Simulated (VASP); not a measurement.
# TaRu (Cmmm) in VASP: further runs

TaRu is run at these levels: PBEsol; tasks: single point.

Everything below comes from runs of VASP 6.6.1. Logs are shortened: lines on timing, memory, paths and dates and some standing lists are left out, and cuts for length are marked.

## 1. The cell of the first run

The structure is orthorhombic, space group Cmmm (No. 65). Conventional cell: a = 4.212 Å, b = 4.340 Å, c = 3.387 Å, α = 90.00°, β = 90.00°, γ = 90.00°. Within 3.6 Å of Ta (site symmetry mmm) lie 8 Ru at 2.70 to 2.75 Å and 6 Ta at 3.02 to 3.39 Å. Ru (site symmetry mmm) has 8 Ta at 2.70 to 2.75 Å and 6 Ru at 3.02 to 3.39 Å within 3.6 Å.

## 2. Single point, PBEsol (strain -0.0300 x Voigt [0, 0, 0, 0, 0, 1])

Contents of INCAR:

```
SYSTEM = TaRu
PREC     = Accurate       ! precision mode
ENCUT    = 500            ! plane-wave cutoff, eV
EDIFF    = 1E-6           ! SCF threshold, eV
ISMEAR   = 0              ! smearing method
SIGMA    = 0.15           ! smearing width, eV
LREAL    = .False.        ! projectors in reciprocal space
LASPH    = .True.         ! aspherical terms in the spheres
NELM     = 120            ! most SCF steps
ALGO     = Normal         ! electronic algorithm
ISIF     = 2              ! what is computed and relaxed
LWAVE    = .False.        ! write WAVECAR
LCHARG   = .False.        ! write CHGCAR
GGA      = PS             ! functional
NBANDS   = 20             ! bands
GGA_COMPAT= .False.
```

Contents of KPOINTS:

```
Automatic mesh
0
Gamma
  20 20 18
  0 0 0
```

Contents of POSCAR:

```
TaRu
1.0
    3.0234565508     -0.0453518483      0.0000000000
   -0.0453518483      3.0234565508      0.0000000000
    0.0000000000      0.0000000000      3.3872292749
Ta Ru
1 1
Direct
    0.5000000000      0.5000000000      0.5000000000
    0.0000000000      0.0000000000      0.0000000000
```

Potentials or basis: VASP PAW PBE potentials, release 64 (Ta_pv, Ru_pv).

Started as:

```sh
$ cat potpaw_PBE.64/Ta_pv/POTCAR potpaw_PBE.64/Ru_pv/POTCAR > POTCAR
$ mpirun -np 1 vasp_std > vasp.out
```

OUTCAR:

```text
SYSTEM = TaRu
   PREC = Accurate
   ENCUT = 500
   EDIFF = 1E-6
   ISMEAR = 0
   LREAL = .False.
   LASPH = .True.
   NELM = 120
   ISIF = 2
   GGA = PS

 ion  position               nearest neighbor table
   1  0.500  0.500  0.500-   2 2.70   2 2.70   2 2.70   2 2.70   2 2.75   2 2.75   2 2.75   2 2.75

   2  0.000  0.000  0.000-   1 2.70   1 2.70   1 2.70   1 2.70   1 2.75   1 2.75   1 2.75   1 2.75

  LATTYP: Found a base centered orthorhombic cell.
 ALAT       =     4.2116760604
 B/A-ratio  =     1.0304568528
 C/A-ratio  =     0.8042473415

  Lattice vectors:

 A1 = (   3.0234565508,  -0.0453518483,   0.0000000000)
 A2 = (  -0.0453518483,   3.0234565508,   0.0000000000)
 A3 = (   0.0000000000,   0.0000000000,   3.3872292749)

Analysis of symmetry for initial positions (statically):
=====================================================================
 Subroutine PRICEL returns:
 Original cell was already a primitive cell.

 Routine SETGRP: Setting up the symmetry group for a
 base centered orthorhombic supercell.

 Subroutine GETGRP returns: Found  8 space group operations
 (whereof  8 operations were pure point group operations)
 out of a pool of  8 trial point group operations.

The static configuration has the point symmetry D_2h.

Analysis of symmetry for dynamics (positions and initial velocities):
=====================================================================
 Subroutine PRICEL returns:
 Original cell was already a primitive cell.

 Routine SETGRP: Setting up the symmetry group for a
 base centered orthorhombic supercell.

 Subroutine GETGRP returns: Found  8 space group operations
 (whereof  8 operations were pure point group operations)
 out of a pool of  8 trial point group operations.

The dynamic configuration has the point symmetry D_2h.

 Subroutine INISYM returns: Found  8 space group operations
 (whereof  8 operations are pure point group operations),
 and found     1 'primitive' translations

----------------------------------------------------------------------------------------

                                     Primitive cell

  volume of cell :      30.9567

  direct lattice vectors                    reciprocal lattice vectors
     3.023456551 -0.045351848  0.000000000     0.330821705  0.004962326  0.000000000
    -0.045351848  3.023456551  0.000000000     0.004962326  0.330821705  0.000000000
     0.000000000  0.000000000  3.387229275     0.000000000  0.000000000  0.295226546

  length of vectors
     3.023796671  3.023796671  3.387229275     0.330858920  0.330858920  0.295226546

  position of ions in fractional coordinates (direct lattice)
     0.500000000  0.500000000  0.500000000
     0.000000000  0.000000000  0.000000000

  ion indices of the primitive-cell ions
   primitive index   ion index
                 1           1
                 2           2

----------------------------------------------------------------------------------------

 KPOINTS: Automatic mesh

Automatic generation of k-mesh.
 Grid dimensions read from file:
 generate k-points for:   20   20   18

 Generating k-lattice:

  Cartesian coordinates                     Fractional coordinates (reciprocal lattice)
     0.016541085  0.000248116  0.000000000     0.050000000 -0.000000000  0.000000000
     0.000248116  0.016541085  0.000000000    -0.000000000  0.050000000  0.000000000
     0.000000000  0.000000000  0.016401475     0.000000000  0.000000000  0.055555556

  Length of vectors
     0.016542946  0.016542946  0.016401475

  Shift w.r.t. Gamma in fractional coordinates (k-lattice)
     0.000000000  0.000000000  0.000000000

 Subroutine IBZKPT returns following result:
 ===========================================

 Found   1110 irreducible k-points:

 Following reciprocal coordinates:
            Coordinates               Weight
  0.000000  0.000000  0.000000      1.000000
  0.050000  0.000000  0.000000      4.000000
  0.100000  0.000000  0.000000      4.000000
  0.150000 -0.000000  0.000000      4.000000
  0.200000  0.000000  0.000000      4.000000
  0.250000  0.000000  0.000000      4.000000
[... 16 lines left out ...]
 -0.400000  0.050000  0.000000      4.000000
 -0.350000  0.050000  0.000000      4.000000
 [... further k-points ...]
   k-points           NKPTS =   1110   k-points in BZ     NKDIM =   1110   number of bands    NBANDS=     20
   number of dos      NEDOS =    301   number of ions     NIONS =      2
   total plane-waves  NPLWV =  16128
   dimension x,y,z NGX =    24 NGY =   24 NGZ =   28
   dimension x,y,z NGXF=    48 NGYF=   48 NGZF=   56
   ions per type =               1   1
   NGX,Y,Z   is equivalent  to a cutoff of  13.20, 13.20, 13.74 a.u.
   NGXF,Y,Z  is equivalent  to a cutoff of  26.39, 26.39, 27.48 a.u.
 SYSTEM =  TaRu
   PREC   = accura    normal or accurate (medium, high low for compatibility)
   ISTART =      0    job   : 0-new  1-cont  2-samecut
   ICHARG =      2    charge: 1-file 2-atom 10-const
   ISPIN  =      1    spin polarized calculation?
   LNONCOLLINEAR =      F non collinear calculations
   LSORBIT =      F    spin-orbit coupling
   LASPH  =      T    aspherical Exc in radial PAW
   ENCUT  =  500.0 eV  36.75 Ry    6.06 a.u.   5.51  5.51  6.18*2*pi/ulx,y,z
   NELM   =    120;   NELMIN=  2; NELMDL= -5     # of ELM steps
   EDIFF  = 0.1E-05   stopping-criterion for ELM
   LREAL  =      F    real-space projection
   EDIFFG = 0.1E-04   stopping-criterion for IOM
   NSW    =      0    number of steps for IOM
   IBRION =     -1    ionic relax: 0-MD 1-quasi-New 2-CG
   NFREE  =      0    steps in history (QN), initial steepest desc. (CG)
   ISIF   =      2    stress and relaxation
   ISYM   =      2    0-nonsym 1-usesym 2-fastsym
   POTIM  = 0.5000    time-step for ionic-motion
   TEBEG  =    0.0;   TEEND  =   0.0 temperature during run
   PSTRESS=    0.0 pullay stress
   NELECT =      25.0000    total number of electrons
   NUPDOWN=      -1.0000    fix difference up-down
   EMIN   =  10.00;   EMAX   =-10.00  energy-range for DOS
   EFERMI =   0.00;   METHOD = LEGACY
   ISMEAR =     0;   SIGMA  =   0.15  broadening in eV -4-tet -1-fermi 0-gaus
   EFERMI_NEDOS =   21; number of points for ismear=-14 and -15
   IALGO  =     38    algorithm
   IMIX   =      4    mixing-type and parameters
     AMIX     =   0.40;   BMIX     =  1.00
     AMIX_MAG =   1.60;   BMIX_MAG =  1.00
  volume/ion in A,a.u.               =      15.48       104.45
  Fermi-wavevector in a.u.,A,eV,Ry     =   1.524533  2.880949 31.622657  2.324200
  Thomas-Fermi vector in A             =   2.632827
   LORBIT       =      0    0 simple, 1 ext, 2 COOP (PROOUT), +10 PAW based schemes
   GGA     = PS    functional components
   LHFCALC =     F    Hartree Fock is set to
   AEXX    =    0.0000 exact exchange contribution
   IVDW    =     0    specifies the selected vdW correction
   LEPSILON=     F    determine dielectric tensor
   LRPA    =     F    only Hartree local field effects (RPA)
 non-spin polarized calculation
 Gauss-broadening in eV      SIGMA  =   0.15
  energy-cutoff  :      500.00
  volume of cell :       30.96
 maximum number of plane-waves:       804
 NGX is ok and might be reduce to    24
   NGX = 11   NGY = 11   NGZ = 13

 number of electron      25.0000003 magnetization

 Free energy of the ion-electron system (eV)
  ---------------------------------------------------
  ext. energy  EPLUGINS =         0.00000000
  ---------------------------------------------------
  free energy    TOTEN  =       -23.30260630 eV

  energy without entropy =      -23.28032831  energy(sigma->0) =      -23.29146731

 E-fermi :   9.4340     XC(G=0): -13.5158

 val. band max:        9.4339644926   @ k =   0.3000   0.3000   0.3889
 cond. band min:       9.4347378771   @ k =   0.2500   0.0000   0.1111
 fundamental gap:      0.0007733844
 Fermi energy:         9.4339761238

 k-point     1 :       0.0000    0.0000    0.0000
  band No.  band energies     occupation
      1     -33.4880      2.00000
      2     -33.4385      2.00000
      3     -33.4119      2.00000
      4     -25.3144      2.00000
      5     -25.1683      2.00000
      6     -25.1536      2.00000
[... 12 lines left out ...]
     19      18.8730      0.00000
     20      19.2469      0.00000

 k-point     2 :       0.0500    0.0000    0.0000
  band No.  band energies     occupation
      1     -33.4872      2.00000
      2     -33.4404      2.00000
      3     -33.4136      2.00000
      4     -25.3143      2.00000
      5     -25.1774      2.00000
      6     -25.1573      2.00000
[... 12 lines left out ...]
     19      18.7890      0.00000
     20      19.3557      0.00000

 k-point     3 :       0.1000    0.0000    0.0000
  band No.  band energies     occupation
      1     -33.4848      2.00000
      2     -33.4480      2.00000
      3     -33.4163      2.00000
      4     -25.3142      2.00000
      5     -25.2136      2.00000
      6     -25.1582      2.00000
[... 12 lines left out ...]
     19      18.2532      0.00000
     20      19.9633      0.00000

 k-point     4 :       0.1500   -0.0000    0.0000
  band No.  band energies     occupation
      1     -33.4810      2.00000
      2     -33.4638      2.00000
      3     -33.4167      2.00000
      4     -25.3140      2.00000
      5     -25.2725      2.00000
      6     -25.1566      2.00000
[... 12 lines left out ...]
     19      18.5024      0.00000
     20      19.9315      0.00000

 k-point     5 :       0.2000    0.0000    0.0000
  band No.  band energies     occupation
      1     -33.4860      2.00000
      2     -33.4762      2.00000
      3     -33.4148      2.00000
      4     -25.3464      2.00000
      5     -25.3137      2.00000
      6     -25.1541      2.00000
[... 12 lines left out ...]
     19      19.6594      0.00000
     20      19.9314      0.00000
[... 353 lines left out ...]
      6     -25.1526      2.00000
[... 12 lines left out ...]
     19      19.9307      0.00000
     20      22.6929      0.00000

 k-point    22 :      -0.4500    0.0500    0.0000
  band No.  band energies     occupation
      1     -33.5906      2.00000
      2     -33.4541      2.00000
      3     -33.4058      2.00000
      4     -25.6673      2.00000
      5     -25.3111      2.00000
      6     -25.1529      2.00000
[... 12 lines left out ...]
     19      19.9308      0.00000
     20      22.6938      0.00000

 k-point    23 :      -0.4000    0.0500    0.0000
  band No.  band energies     occupation
      1     -33.5789      2.00000
      2     -33.4566      2.00000
      3     -33.4074      2.00000
      4     -25.6315      2.00000
      5     -25.3111      2.00000
      6     -25.1541      2.00000
[... 12 lines left out ...]
     19      19.9310      0.00000
     20      22.6953      0.00000

 k-point    24 :      -0.3500    0.0500    0.0000
  band No.  band energies     occupation
      1     -33.5606      2.00000
      2     -33.4604      2.00000
      3     -33.4099      2.00000
      4     -25.5754      2.00000
      5     -25.3112      2.00000
      6     -25.1563      2.00000
[... 12 lines left out ...]
     19      19.9312      0.00000
     20      22.6967      0.00000

 [... further k-points ...]

------------------------ aborting loop because EDIFF is reached ----------------------------------------

  FORCE on cell =-STRESS in cart. coord.  units (eV):
  Direction    XX          YY          ZZ          XY          YZ          ZX
  --------------------------------------------------------------------------------------
  -------------------------------------------------------------------------------------
  Total        0.0939772      0.0939772      0.0887964      0.4146016      0.0000000      0.0000000
  in kB        4.8638344      4.8638344      4.5957013     21.4578989      0.0000000      0.0000000
  external PRESSURE =       4.7744567 kB  Pullay stress =       0.0000000 kB

 VOLUME and BASIS-vectors are now :
 -----------------------------------------------------------------------------
  energy-cutoff  :      500.00
  volume of cell :       30.96
      direct lattice vectors                 reciprocal lattice vectors
     3.023456551 -0.045351848  0.000000000     0.330821705  0.004962326  0.000000000
    -0.045351848  3.023456551  0.000000000     0.004962326  0.330821705  0.000000000
     0.000000000  0.000000000  3.387229275     0.000000000  0.000000000  0.295226546

 POSITION                                       TOTAL-FORCE (eV/Angst)
 -----------------------------------------------------------------------------------
      1.48905      1.48905      1.69361         0.000000      0.000000      0.000000
      0.00000      0.00000      0.00000        -0.000000      0.000000      0.000000
 -----------------------------------------------------------------------------------
    total drift:                                0.000000      0.000000     -0.000000

  FREE ENERGIE OF THE ION-ELECTRON SYSTEM (eV)
  ---------------------------------------------------
  free  energy   TOTEN  =       -23.3026063036 eV

  energy  without entropy=      -23.2803283121  energy(sigma->0) =      -23.29146731
```

Wall time 9.2 min (1 thread of Oxide Virtual Turin-like, shared host); peak memory 0.65 GiB.

Results:

```
Free energy            : -23.3026 eV
Pressure               : 0.5 GPa
Band gap on the k mesh : zero (an odd number of electrons rules out a gap without spin polarisation)
```

Levels at points of the mesh, in eV from the Fermi level:
| k point | band 10 | band 11 | band 12 | band 13 | band 14 | band 15 |
| --- | --- | --- | --- | --- | --- | --- |
| (0.00, 0.00, 0.00) | -2.60 | -2.21 | -1.47 | 0.40 | 1.90 | 4.37 |
| (0.50, 0.00, 0.00) | -2.65 | -2.11 | -1.98 | -1.20 | -0.74 | 0.53 |
| (0.50, 0.50, 0.00) | -4.65 | 0.34 | 1.24 | 1.26 | 1.77 | 3.18 |
| (0.00, 0.00, 0.50) | -2.61 | -1.80 | -1.79 | -0.79 | 0.01 | 0.86 |
| (0.50, 0.00, 0.50) | -3.47 | -0.91 | 0.60 | 0.66 | 0.70 | 1.05 |
| (0.50, 0.50, 0.50) | -3.32 | -2.70 | -2.46 | -0.36 | 0.38 | 3.78 |

Caveat: the cell differs from its parent crystal (strain -0.0300 x Voigt [0, 0, 0, 0, 0, 1]); the PAW data sets were made with another functional, which shifts forces and pressure a little; spin-orbit coupling is left out, which moves the levels of the heavy elements.

## 3. Single point, PBEsol (strain +0.0150 x Voigt [0, 0, 0, 0, 0, 1])

Contents of INCAR:

```
SYSTEM = TaRu
  ALGO = Normal
  EDIFF = 1E-6
  ENCUT = 500
  GGA = PS
  GGA_COMPAT = .FALSE.
  ISIF = 2
  ISMEAR = 0
  LASPH = .TRUE.
  LCHARG = .FALSE.
  LREAL = .FALSE.
  LWAVE = .FALSE.
  NBANDS = 20
  NELM = 120
  PREC = Accurate
  SIGMA = 0.15
```

Contents of KPOINTS:

```
k-points
0
G
  20 20 18
  0 0 0
```

Contents of POSCAR:

```
TaRu
1.0
    3.0234565508      0.0226759241      0.0000000000
    0.0226759241      3.0234565508      0.0000000000
    0.0000000000      0.0000000000      3.3872292749
Ta Ru
1 1
Direct
    0.5000000000      0.5000000000      0.5000000000
    0.0000000000      0.0000000000      0.0000000000
```

Potentials or basis: VASP PAW PBE potentials, release 64 (Ta_pv, Ru_pv).

Started as:

```sh
$ cat potpaw_PBE.64/Ta_pv/POTCAR potpaw_PBE.64/Ru_pv/POTCAR > POTCAR
$ mpirun -np 1 vasp_std > vasp.out
```

Run time: 9.3 min. Hardware: 1 thread of Oxide Virtual Turin-like, shared host; peak memory 0.66 GiB.

Results (log left out):

```yaml
Free_energy: -23.3073 eV
Pressure: 0.4 GPa
Band_gap_on_the_k_mesh: zero (an odd number of electrons rules out a gap without spin polarisation)
```

Stress tensor (GPa, compression positive):
```
 0.43 -1.07  0.00
-1.07  0.43  0.00
 0.00  0.00  0.21
```

Levels at points of the mesh, in eV from the Fermi level:
```tsv
k point	band 10	band 11	band 12	band 13	band 14	band 15
(0.00, 0.00, 0.00)	-2.50	-2.30	-1.45	0.40	1.89	4.48
(0.50, 0.00, 0.00)	-2.65	-2.10	-1.98	-1.20	-0.74	0.52
(0.50, 0.50, 0.00)	-4.67	0.35	1.26	1.37	1.63	3.17
(0.00, 0.00, 0.50)	-2.61	-1.80	-1.79	-0.78	0.01	0.88
(0.50, 0.00, 0.50)	-3.47	-0.91	0.60	0.65	0.69	1.05
(0.50, 0.50, 0.50)	-3.32	-2.64	-2.52	-0.35	0.38	3.79
```

Caveat: the cell differs from its parent crystal (strain +0.0150 x Voigt [0, 0, 0, 0, 0, 1]); the PAW data sets were made with another functional, which shifts forces and pressure a little; spin-orbit coupling is left out, which moves the levels of the heavy elements.
